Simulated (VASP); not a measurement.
# As: self-consistent run

As, sheet, 4 atoms in the cell. AM05; PAW potentials As (PBE set).

What the run is for: a run that is hard to end; Accuracy asked: standard; Way to the ground state: PBE orbitals, then all bands at once (ALGO All, ISEARCH 1).

## Input

INCAR.step1:
```
SYSTEM = As
LDIPOL = .True. ; IDIPOL = 3
DIPOL = 0.5 0.5 0.500 ; ISMEAR = 0
SIGMA = 0.03 ; LWAVE = .True.
LCHARG = .True. ; ISIF = 0
NELM = 100 ; ALGO = Normal
PREC = Accurate ; LASPH = .True.
LREAL = .False. ; EDIFF = 1E-5
GGA_COMPAT = .False. ; ENCUT = 400
EFERMI = MIDGAP ; NELMDL = -8
GGA = PE
```

INCAR.step2, as INCAR.step1 but for:
```
- LWAVE = .True.
- LCHARG = .True.
- ALGO = Normal
- EDIFF = 1E-5
- GGA = PE
+ GGA = AM
+ LWAVE = .False.
+ LCHARG = .False.
+ ALGO = All
+ EDIFF = 1E-6
+ ISTART = 1
+ ISEARCH = 1
```

KPOINTS:
```
k-points
0
Gamma
  4 5 1
```

POSCAR:
```
As
1.0
    4.4700000000      0.0000000000      0.0000000000
    0.0000000000     -3.6500000000      0.0000000000
    0.0000000000      0.0000000000    -18.4200000000
As
4
Direct
    0.0000000000      0.0000000000      0.4343105320
    0.1200000000      0.0000000000      0.5656894680
    0.5000000000      0.5000000000      0.5656894680
    0.6200000000      0.5000000000      0.4343105320
```

Commands (each step's output is kept before the next begins):
```
cat potpaw_PBE.64/As/POTCAR > POTCAR
cp INCAR.step1 INCAR
mpirun -np 1 vasp_std > vasp.out
cp INCAR.step2 INCAR
mpirun -np 1 vasp_std > vasp.out
```

## Result

- Gap on the mesh (eV): 0.545
- Fermi level (eV): -1.623

Levels at the zone centre (eV from the valence top there):

| 1 | 2 | 3 |
|---|---|---|
| -1.233 | 0.000 | 0.545 |

The largest force is 0.220 eV/A.

VASP 6.6.1 took 140 s on 1 core (Intel Xeon 6975P-C (Granite Rapids)), a shared host.
